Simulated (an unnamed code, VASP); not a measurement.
# Cross-check of SiS2 between VASP and the unnamed code

Wanted: the spread between two codes on one cell, functional and k mesh. Of the first pair: The structure shown is the start of the unnamed-code relaxation below; VASP solves that cell, so the two are compared at the walk's first step.

Method: plane waves, with VASP 6.6.1 beside it; PBEsol with D3(BJ), in the unnamed code.

## Step 1: Starting point

The cell holds 12 atoms: 8 S and 4 Si. Cell: a = 7.947 Å, b = 5.880 Å, c = 33.200 Å, α = 90.0°, β = 90.0°, γ = 90.0°. It derives from SiS2. Vacuum lies along c.

## Step 2: unnamed code: relaxation, PBEsol with D3(BJ)

The unnamed code runs on its PAW soft_1 files.

The two programs are compared at the cell with which this relaxation starts, whose forces are those of its first step.

File input.yaml:

```yaml
crystal:
  lattice:
    - [7.94685621, 0.0, 0.0]
    - [0.0, 5.8795711752, 0.0]
    - [0.0, 0.0, 33.2]
  atoms:
    - { symbol: S, position: [0.64643501, 0.01583565, 0.4545304978] }
    - { symbol: S, position: [0.85356499, 0.51583565, 0.4545304978] }
    - { symbol: S, position: [0.10322235, 0.98007174, 0.4584499137] }
    - { symbol: S, position: [0.39677765, 0.48007174, 0.4584499137] }
    - { symbol: Si, position: [0.86453094, 0.85404008, 0.4781171884] }
    - { symbol: Si, position: [0.63546906, 0.35404008, 0.4781171884] }
    - { symbol: Si, position: [0.36453094, 0.51722014, 0.5218828116] }
    - { symbol: Si, position: [0.13546906, 0.01722014, 0.5218828116] }
    - { symbol: S, position: [0.89677765, 0.89118848, 0.5415500863] }
    - { symbol: S, position: [0.60322235, 0.39118848, 0.5415500863] }
    - { symbol: S, position: [0.14643501, 0.35542457, 0.5454695022] }
    - { symbol: S, position: [0.35356499, 0.85542457, 0.5454695022] }
  periodic: [true, true, false]
kpoints:
  mp_grid: { grid: [2, 4, 1] }
hamiltonian:
  xc: pbesol
  dispersion: d3bj
  pseudopotentials: { kind: paw, paw: { folder: soft_1 }, xc_functional: pbe }
scf:
  occupations: { method: fermi_dirac, width: 0.02 }
relax:
  f_tol: 0.01
  max_steps: 100
  cell: {}
```

Launch:

```bash
$ dft run input.yaml --threads 4 --pin off --max-ram 17510MiB --backend cpu --events-out ev --progress --plain --runs-dir out
```

Numbers of over 12 decimals in the logs are rounded to 6 here.

The log of the run:

```text
Engine: dft, x86_64-unknown-linux-gnu
Pseudopotentials: kind: paw
Pseudopotential: S, paw, valence charge 6, recommended cutoff 420 eV (normal), soft_1/S.paw
Pseudopotential: Si, paw, valence charge 4, recommended cutoff 420 eV (normal), soft_1/Si.paw
Functional definition: PBEsol
  exchange = pbesol_x
  correlation = pbesol_c
Crystal: 12 atoms, lattice volume = 1551.240 Å³
Basis set: ecut = 420 eV, 30347 PW (Γ), exchange–correlation on 108×80×450 points (8 copies of the dense FFT grid, shifted against one another)
Bands: 44, of which v1, the nominal top of the filled ones, is band 32 counted from 1 (31 counted from 0)
Symmetry: 4 space group operations
Space group: P21/c (ITA 14), of the structure as read, at distance tolerance 1.2e-4 Å
k-points: 6 of 8
Non-local potential: S, projectors of the file, l = 0: 2, l = 1: 2, l = 2: 1
Non-local potential: Si, projectors of the file, l = 0: 2, l = 1: 2, l = 2: 1
PAW form: soft (Blöchl's): semilocal exchange-correlation on the pseudo side does not see the compensation charge
PAW frozen core: S, regenerated for the run's functional, and the local potential with it (the file was generated under x = pbe(κ = 0.804, μ = 0.219515), c = pbe(β = 0.066725))
PAW frozen core: Si, regenerated for the run's functional, and the local potential with it (the file was generated under x = pbe(κ = 0.804, μ = 0.219515), c = pbe(β = 0.066725))
PAW one-centre angular grid: S, 110 points (default); XC on 64 Gauss nodes
PAW one-centre angular grid: Si, 110 points (default); XC on 64 Gauss nodes
Initial density: superposition of atomic densities (neutral atoms: chi_scale 0, normalization atom)
Initial wavefunctions: pseudopotential atomic-orbital guess
Functional: x = pbesol(κ = 0.804, μ = 0.123457), c = pbesol(β = 0.046)
SCF iter   1: F=—  HF=-9576.505910 eV  |F-HF|=—  |Δ(HF+E_count)|=         —  Δρ=1.84e-2  dr2=5.66e0  ethr=3.10e-3  ⟨swp⟩=17.2  Hψ=2403  notcnv=0
preconditioner: auto → Resta (q_TF=auto, 1.604 Å⁻¹)  ε∞=1.5  [insulator: Δε(μ)=3.790 eV  Ē_g=10.376 eV  σ=0.020 eV  W_gap=1.00  n_scr=114 (ndim 8)  ℏωp=7.5 eV  f_vac=0.778  D(μ)=0.00/eV (n_scr^D=0)  ε∞_Penn≈1.5  vacuum switching on, ρ_ref=7.8e-3 e/Å³]
SCF iter   2: F=—  HF=-9574.762715 eV  |F-HF|=—  |Δ(HF+E_count)|=    1.74e0  Δρ=7.64e-3  dr2=5.66e-1  ethr=3.10e-3  ⟨swp⟩=3.0  Hψ=554  notcnv=0  defer=41
SCF iter   3: F=—  HF=-9574.657590 eV  |F-HF|=—  |Δ(HF+E_count)|=   1.05e-1  Δρ=2.17e-3  dr2=5.71e-2  ethr=8.84e-4  ⟨swp⟩=3.2  Hψ=457  notcnv=0  defer=41
SCF iter   4: F=—  HF=-9574.654817 eV  |F-HF|=—  |Δ(HF+E_count)|=   2.77e-3  Δρ=5.53e-4  dr2=1.38e-2  ethr=8.92e-5  ⟨swp⟩=4.7  Hψ=601  notcnv=0  defer=41
SCF iter   5: F=—  HF=-9574.651576 eV  |F-HF|=—  |Δ(HF+E_count)|=   3.24e-3  Δρ=1.17e-4  dr2=1.76e-4  ethr=2.15e-5  ⟨swp⟩=3.2  Hψ=468  notcnv=0  defer=41
SCF iter   6: F=—  HF=-9574.651669 eV  |F-HF|=—  |Δ(HF+E_count)|=   9.23e-5  Δρ=4.18e-5  dr2=2.32e-5  ethr=2.75e-7  ⟨swp⟩=3.2  Hψ=575  notcnv=0  defer=41
SCF iter   7: F=—  HF=-9574.651675 eV  |F-HF|=—  |Δ(HF+E_count)|=   6.49e-6  Δρ=8.91e-6  dr2=1.41e-6  ethr=3.63e-8  ⟨swp⟩=2.8  Hψ=584  notcnv=0  defer=41
SCF iter   8: F=—  HF=-9574.651676 eV  |F-HF|=—  |Δ(HF+E_count)|=   7.82e-7  Δρ=3.36e-6  dr2=3.57e-7  ethr=2.21e-9  ⟨swp⟩=2.7  Hψ=462  notcnv=0  defer=41
SCF iter   9: F=-9574.651676 eV  HF=-9574.651676 eV  |F-HF|=8.51e-9  |Δ(HF+E_count)|=   4.35e-8  Δρ=9.01e-7  dr2=1.20e-8  ethr=1.56e-10  ⟨swp⟩=7.0  Hψ=1311  notcnv=0
SCF 1 converged in 9 iterations: F = -9574.651676 eV  dr2 = 1.20e-8
  greatest PAW one-centre occupation: 0.862 electrons in one spin orbital (limit 2), on the S atom at site 9 (counted from 0), in its partial waves of l = 0
relax step   1: F+E_penalty+E_count = -9574.65167591 eV  Δ(F+E_penalty+E_count) = +0.000e0 eV  max|allowed force component| = 1.261e-1 eV/Å  Δτ_max = 0.0000 Å  P = -0.493 N/m  Ω = 1551.240 Å³  fix = [c, alpha, beta]  reactions: c -0.000 N/m; alpha -0.000 N/m/rad  (9 SCF iters, dr2 threshold 1.00e-7 eV, accepted)
[...]
relax step   7: F+E_penalty+E_count = -9574.73956496 eV  Δ(F+E_penalty+E_count) = -9.219e-5 eV  max|allowed force component| = 1.703e-2 eV/Å  Δτ_max = 0.0207 Å  P = -0.021 N/m  Ω = 1446.127 Å³  energy of the carried Pulay correction = +1.753e-3 eV  fix = [c, alpha, beta]  (8 SCF iters, rejected (line search))
[...]
relax step   8: F+E_penalty+E_count = -9574.73973255 eV  Δ(F+E_penalty+E_count) = -2.598e-4 eV  max|allowed force component| = 4.024e-3 eV/Å  Δτ_max = 0.0103 Å  P = +0.004 N/m  Ω = 1449.066 Å³  energy of the carried Pulay correction = +1.702e-3 eV  fix = [c, alpha, beta]  reactions: c +0.000 N/m; alpha +0.000 N/m/rad  (8 SCF iters, accepted)
[...]
relax step   9: F+E_penalty+E_count = -9574.73824067 eV  Δ(F+E_penalty+E_count) = +1.492e-3 eV  max|allowed force component| = 4.039e-3 eV/Å  Δτ_max = 0.0000 Å  P = +0.004 N/m  Ω = 1449.066 Å³  fix = [c, alpha, beta]  reactions: c +0.000 N/m; alpha +0.000 N/m/rad  stress off target by 5.27e-3 N/m on what of the cell is left free  SCF on the basis re-selected at this cell (its energy is not comparable with the rows above)  (6 SCF iters)
basis re-selected at this cell: Δ(F+E_penalty+E_count) = +1.492e-3 eV, ΔP = -0.001 N/m vs the last step (what re-selecting the basis moved, of the pressure what is left beyond the Pulay correction that the steps carried, after the strain that the cell walked since its last selection, with what the two solves' SCF thresholds leave and, on support functions, any second-order correction that the steps lacked; it is no m [...]
SCF converged after 6 iterations
Free energy (F): -9574.738241 eV
Harris-Foulkes:  -9574.738241 eV  (|F-HF|=1.20e-10)
Internal energy: -9574.738241 eV  (E = F + TS)
E sigma→0 (E₀):  -9574.738241 eV
Fermi energy:    -4.858169 eV
--- Per-component energies (eV) ---
  E_band       = -747.749320
  E_kinetic    = 1017.208951
  E_local      = -57750.549822  (includes V_loc(G=0)·N_el)
  E_nonlocal   = 366.054535
  E_hartree    = 28278.500370
  E_xc         = -928.818255
  E_vxc        = -852.941996  (∫ρ·V_xc dr)
  E_paw        = -6729.410221  (= ΣΔE_a)
  E_vpaw       = -84.522152  (= ΣTr[D̂ρ^β])
  E_aug_tail   = 0.000135  (compensation charges beyond the density's cutoff)
  E_ewald      = 26173.412070
  E_disp       = -1.757842  (pairwise vdW)
  E_core_change = 0.621838  (= ΣΔE_core)
  E_smearing   = -0.000000  (= −TS)
  E_closure    = 0.000000  (closes the sum)
  Σ components = -9574.738241   (vs F -9574.738241, Δ=0.00e0)
--- Forces (eV/Å), atoms counted from 1 ---
  atom   1  S     -0.00180810     0.00017924     0.00159919
  atom   2  S      0.00180810     0.00017924     0.00159919
  atom   3  S      0.00403890     0.00189498    -0.00083988
  atom   4  S     -0.00403890     0.00189498    -0.00083988
  atom   5  Si     0.00026890     0.00041469     0.00046500
  atom   6  Si    -0.00026890     0.00041469     0.00046500
  atom   7  Si     0.00026890    -0.00041469    -0.00046500
  atom   8  Si    -0.00026890    -0.00041469    -0.00046500
  atom   9  S     -0.00403890    -0.00189498     0.00083988
  atom  10  S      0.00403890    -0.00189498     0.00083988
  atom  11  S     -0.00180810    -0.00017924    -0.00159919
  atom  12  S      0.00180810    -0.00017924    -0.00159919
  max |Σ_I F_I| component: 8.67e-19 eV/Å
--- 2D stress c σ (N/m, compression-positive) ---
        0.001856      -0.000000       0.000000
       -0.000000       0.005267      -0.000000
        0.000000      -0.000000       0.000000
  P = ½ c Tr σ = 0.0036 N/m
--- Relaxed structure (8 steps of the walk, 7 accepted, 1 SCFs on fresh bases) ---
  F+E_penalty+E_count = -9574.73824067 eV   max|allowed force component| = 4.039e-3 eV/Å   (the final SCF, on the basis selected at the relaxed cell)
  cell:  # Å, volume = 1449.0657 Å³
    - [7.535106, 0, 0]
    - [0, 5.792428, 0]
    - [0, 0, 33.2]
  atoms:
    - { symbol: S, position: [0.634301, 0.00650792, 0.452105] }
    - { symbol: S, position: [0.865699, 0.506508, 0.452105] }
    - { symbol: S, position: [0.115248, 0.988498, 0.459352] }
    - { symbol: S, position: [0.384752, 0.488498, 0.459352] }
    - { symbol: Si, position: [0.864458, 0.847140, 0.476781] }
    - { symbol: Si, position: [0.635542, 0.347140, 0.476781] }
    - { symbol: Si, position: [0.364458, 0.524120, 0.523219] }
    - { symbol: Si, position: [0.135542, 0.024120, 0.523219] }
    - { symbol: S, position: [0.884752, 0.882762, 0.540648] }
    - { symbol: S, position: [0.615248, 0.382762, 0.540648] }
    - { symbol: S, position: [0.134301, 0.364752, 0.547895] }
    - { symbol: S, position: [0.365699, 0.864752, 0.547895] }
```

The job ended after 63 s (4 threads of Intel Xeon 6975P-C (Granite Rapids), shared host; peak memory 2.1 GiB).

Reading the cycles: dr2 is the Hartree energy of the density residual (eV), the measure of convergence; HF is the Harris–Foulkes estimate of the energy, which meets the free energy F at convergence.

## Step 3: VASP: single point, PBEsol with D3(BJ), start cell, pair 1

The same cell, functional, mesh and smearing now go to VASP, with its own data sets.

Lines of VASP's logs that name or quote its potential files are left out.

File INCAR:

```
SYSTEM = SiS2
PREC = Accurate
ENCUT = 400
EDIFF = 1E-06
NELM = 120
ISMEAR = -1
SIGMA = 0.02
LREAL = .FALSE.
ALGO = Normal
GGA = PS
IVDW = 12
NBANDS = 44
LORBIT = 11
LWAVE = .FALSE.
LCHARG = .FALSE.
ISIF = 2
LDIPOL = .TRUE.
IDIPOL = 3
DIPOL = 0.5 0.5 0.5
LVHAR = .TRUE.
LASPH = .TRUE.
GGA_COMPAT = .FALSE.
EFERMI = MIDGAP
NELMDL = -8
KPAR = 2
```

File POSCAR:

```
SiS2
1.0
    7.9468560000      0.0000000000      0.0000000000
    0.0000000000      5.8795710000      0.0000000000
    0.0000000000      0.0000000000     33.2000000000
S Si
8 4
Direct
    0.6464350178      0.0158356792      0.4545305120
    0.8535649822      0.5158355941      0.4545305120
    0.1032223309      0.9800718454      0.4584499096
    0.3967776691      0.4800717603      0.4584499096
    0.8967776691      0.8911884898      0.5415500904
    0.6032223309      0.3911885748      0.5415500904
    0.1464350178      0.3554245709      0.5454694880
    0.3535649822      0.8554246560      0.5454694880
    0.8645309541      0.8540400312      0.4781171988
    0.6354690459      0.3540401162      0.4781171988
    0.3645309541      0.5172202190      0.5218828012
    0.1354690459      0.0172201339      0.5218828012
```

File KPOINTS:

```
Automatic mesh
0
Gamma
2 4 1
0 0 0
```

PAW data sets: S and Si (PBE family, release 64).

Launch:

```bash
$ mpirun -np 2 vasp_std
```

The log of the run:

```text
[banner, memory and clock lines left out]
running    2 mpi-ranks, on    1 nodes
 distrk:  each k-point on    1 cores,    2 groups
 distr:  one band on    1 cores,    1 groups

 POSCAR found type information on POSCAR S Si
 POSCAR found :  2 types and      12 ions
|                                                                             |
|               ----> ADVICE to this user running VASP <----                  |
|                                                                             |
|     You enforced a specific xc type in the INCAR file but a different       |
|     [... a line on the potential file left out ...]
|     I HOPE YOU KNOW WHAT YOU ARE DOING!                                     |
|                                                                             |

 LDA part: xc-table for (Slater+PW92), standard interpolation
 POSCAR, INCAR and KPOINTS ok, starting setup
 FFT: planning ... GRIDC
 FFT: planning ... GRID_SOFT
 FFT: planning ... GRID
 WAVECAR not read
 entering main loop
       N       E                     dE             d eps       ncg     rms          rms(c)
DAV:   1     0.482266252793E+03    0.48227E+03   -0.16407E+04   592   0.790E+02
DAV:   2     0.403129517997E+02   -0.44195E+03   -0.42198E+03   820   0.169E+02
DAV:   3    -0.626615449803E+02   -0.10297E+03   -0.10230E+03   656   0.881E+01
DAV:   4    -0.676783073414E+02   -0.50168E+01   -0.49744E+01   672   0.250E+01
DAV:   5    -0.678321809866E+02   -0.15387E+00   -0.15336E+00   728   0.393E+00
DAV:   6    -0.678366979456E+02   -0.45170E-02   -0.45102E-02   696   0.717E-01
DAV:   7    -0.678369516684E+02   -0.25372E-03   -0.25365E-03   760   0.150E-01
DAV:   8    -0.678369609149E+02   -0.92466E-05   -0.92448E-05   680   0.262E-02    0.244E+01
DAV:   9    -0.662539731648E+02    0.15830E+01   -0.23505E+00   612   0.492E+00    0.146E+01
DAV:  10    -0.659854118607E+02    0.26856E+00   -0.21101E+00   640   0.471E+00    0.240E+00
DAV:  11    -0.659515202596E+02    0.33892E-01   -0.27555E-01   616   0.198E+00    0.164E+00
DAV:  12    -0.659505151163E+02    0.10051E-02   -0.10973E-02   672   0.430E-01    0.708E-01
DAV:  13    -0.659488231545E+02    0.16920E-02   -0.79688E-03   584   0.320E-01    0.501E-01
DAV:  14    -0.659483519114E+02    0.47124E-03   -0.23895E-03   640   0.177E-01    0.210E-01
[...]
DAV:  22    -0.659513197896E+02   -0.65464E-04   -0.77390E-07   488   0.272E-03    0.352E-03
DAV:  23    -0.659513857324E+02   -0.65943E-04   -0.10263E-06   504   0.244E-03    0.407E-03
DAV:  24    -0.659514090448E+02   -0.23312E-04   -0.33867E-07   464   0.150E-03    0.257E-03
DAV:  25    -0.659514170554E+02   -0.80106E-05   -0.92392E-08   424   0.102E-03    0.138E-03
DAV:  26    -0.659514264363E+02   -0.93809E-05   -0.18816E-07   408   0.920E-04    0.113E-03
DAV:  27    -0.659514283981E+02   -0.19618E-05   -0.45475E-08   448   0.622E-04    0.575E-04
DAV:  28    -0.659514294386E+02   -0.10405E-05   -0.16758E-08   396   0.373E-04    0.395E-04
DAV:  29    -0.659514300951E+02   -0.65659E-06   -0.80266E-09   420   0.270E-04
   1 F= -.67597963E+02 E0= -.67597963E+02  d E =0.000000E+00
```

Parts of OUTCAR (step 3):

```text
ion  position               nearest neighbor table
   1  0.646  0.016  0.455-   9 2.13  10 2.14
   2  0.854  0.516  0.455-  10 2.13   9 2.14
   3  0.103  0.980  0.458-  12 2.13   9 2.14
   4  0.397  0.480  0.458-  11 2.13  10 2.14
   5  0.897  0.891  0.542-   9 2.13  12 2.14
   6  0.603  0.391  0.542-  10 2.13  11 2.14
   7  0.146  0.355  0.545-  11 2.13  12 2.14
   8  0.354  0.855  0.545-  12 2.13  11 2.14
   9  0.865  0.854  0.478-   1 2.13   5 2.13   3 2.14   2 2.14  12 2.77
  10  0.635  0.354  0.478-   2 2.13   6 2.13   4 2.14   1 2.14  11 2.77
  11  0.365  0.517  0.522-   7 2.13   4 2.13   6 2.14   8 2.14  10 2.77
  12  0.135  0.017  0.522-   8 2.13   3 2.13   5 2.14   7 2.14   9 2.77

  LATTYP: Found a simple orthorhombic cell.
 ALAT       =     5.8795710000
 B/A-ratio  =     1.3516047344
 C/A-ratio  =     5.6466704799

 Subroutine GETGRP returns: Found  4 space group operations
 (whereof  1 operations were pure point group operations)

The static configuration has the point symmetry C_1 .
 The point group associated with its full space group is C_2h.

 Found      6 irreducible k-points:

   k-points           NKPTS =      6   k-points in BZ     NKDIM =      6   number of bands    NBANDS=     44

   dimension x,y,z NGX =    54 NGY =   40 NGZ =  224
   dimension x,y,z NGXF=   108 NGYF=   80 NGZF=  448

   ENCUT  =  400.0 eV  29.40 Ry    5.42 a.u.  12.96  9.59 54.14*2*pi/ulx,y,z

   NELECT =      64.0000    total number of electrons

 k-points in reciprocal lattice and weights: Automatic mesh
   0.00000000  0.00000000  0.00000000       0.125
   0.50000000  0.00000000  0.00000000       0.125
   0.00000000  0.25000000  0.00000000       0.250
   0.50000000  0.25000000  0.00000000       0.250
   0.00000000  0.50000000  0.00000000       0.125
   0.50000000  0.50000000  0.00000000       0.125

 dipolmoment           0.000000      0.000000      0.000000 electrons x Angstroem

 average (electrostatic) potential at core
       1 -95.2358       2 -95.2358       3 -95.2287       4 -95.2287       5 -95.2287
       6 -95.2287       7 -95.2358       8 -95.2358       9 -93.8416      10 -93.8416
      11 -93.8416      12 -93.8416

 E-fermi :  -3.3065

 k-point     1 :       0.0000    0.0000    0.0000
  band No.  band energies     occupation
    ...
     28      -5.7083      2.00000
     29      -5.3342      2.00000
     30      -5.2920      2.00000
     31      -5.2746      2.00000
     32      -5.1608      2.00000
     33      -1.4858      0.00000
     34      -1.0723      0.00000
     35      -0.9069      0.00000
     36      -0.7251      0.00000
     37      -0.4381      0.00000
    ...

 k-point     2 :       0.5000    0.0000    0.0000
  band No.  band energies     occupation
    ...
     28      -5.6963      2.00000
     29      -5.6082      2.00000
     30      -5.6082      2.00000
     31      -5.1991      2.00000
     32      -5.1991      2.00000
     33      -0.9653      0.00000
     34      -0.9653      0.00000
     35      -0.5647      0.00000
     36      -0.5647      0.00000
     37       0.0095      0.00000
    ...

 k-point     3 :       0.0000    0.2500    0.0000
  band No.  band energies     occupation
    ...
     28      -5.5406      2.00000
     29      -5.4802      2.00000
     30      -5.4682      2.00000
     31      -5.3147      2.00000
     32      -5.2355      2.00000
     33      -1.4082      0.00000
     34      -1.2917      0.00000
     35      -1.0600      0.00000
     36      -0.6308      0.00000
     37      -0.2290      0.00000
    ...

 Edisp (eV)   -1.64653

  Total      -0.97579    -2.14030     0.70929     0.00000     0.15456     0.00000
  in kB      -1.00783    -2.21058     0.73258     0.00000     0.15963     0.00000
  external pressure =       -0.83 kB  Pullay stress =        0.00 kB

  energy-cutoff  :      400.00
  volume of cell :     1551.24
      direct lattice vectors                 reciprocal lattice vectors
     7.946856000  0.000000000  0.000000000     0.125835928  0.000000000  0.000000000
     0.000000000  5.879571000  0.000000000     0.000000000  0.170080436  0.000000000
     0.000000000  0.000000000 33.200000000     0.000000000  0.000000000  0.030120482

 POSITION                                       TOTAL-FORCE (eV/Angst)
 -----------------------------------------------------------------------------------
      5.13713      0.09311     15.09041        -0.115024     -0.056348     -0.060581
      6.78316      3.03289     15.09041         0.115024     -0.056348     -0.060581
      0.82029      5.76240     15.22054         0.095199      0.015378     -0.116081
      3.15314      2.82262     15.22054        -0.095199      0.015378     -0.116081
      7.12656      5.23981     17.97946        -0.095199     -0.015378      0.116081
      4.79372      2.30002     17.97946         0.095199     -0.015378      0.116081
      1.16370      2.08974     18.10959        -0.115024      0.056348      0.060581
      2.80973      5.02953     18.10959         0.115024      0.056348      0.060581
      6.87030      5.02139     15.87349        -0.008322      0.034030      0.074459
      5.04998      2.08160     15.87349         0.008322      0.034030      0.074459
      2.89687      3.04103     17.32651        -0.008322     -0.034030     -0.074459
      1.07655      0.10125     17.32651         0.008322     -0.034030     -0.074459
 -----------------------------------------------------------------------------------
    total drift:                               -0.000318     -0.001817      0.000025

  FREE ENERGIE OF THE ION-ELECTRON SYSTEM (eV)
  ---------------------------------------------------
  free  energy   TOTEN  =       -67.5979630936 eV

  energy  without entropy=      -67.5979630936  energy(sigma->0) =      -67.59796309

 vacuum level on the upper side and lower side of the slab         1.578         1.578

 total charge
# of ion       s       p       d       tot
------------------------------------------
    1        1.341   2.406   0.000   3.747
    2        1.341   2.406   0.000   3.747
    3        1.347   2.392   0.000   3.739
    4        1.347   2.392   0.000   3.739
    5        1.347   2.392   0.000   3.739
    6        1.347   2.392   0.000   3.739
    7        1.341   2.406   0.000   3.747
    8        1.341   2.406   0.000   3.747
    9        0.708   0.869   0.000   1.577
   10        0.708   0.869   0.000   1.577
   11        0.708   0.869   0.000   1.577
   12        0.708   0.869   0.000   1.577
--------------------------------------------------
tot         13.585  22.668   0.000  36.253

[... 3 further parts left out ...]
```

[end of part 1 of 2]

[Lines on the potential files, build, host, timing and source positions are cut from VASP's logs without a mark.]

[Logs are printed without paths, hosts, clocks, repeated set-up lines and the standing remarks that a program may print on its own settings, such as how far it seeks lower states.]

[Hosts, paths, dates, database ids (printed as entryN), source tags and the programs' standing remarks are cut or masked in the printed files.]

[VASP runs that did not converge can be left out without a line of their own.]
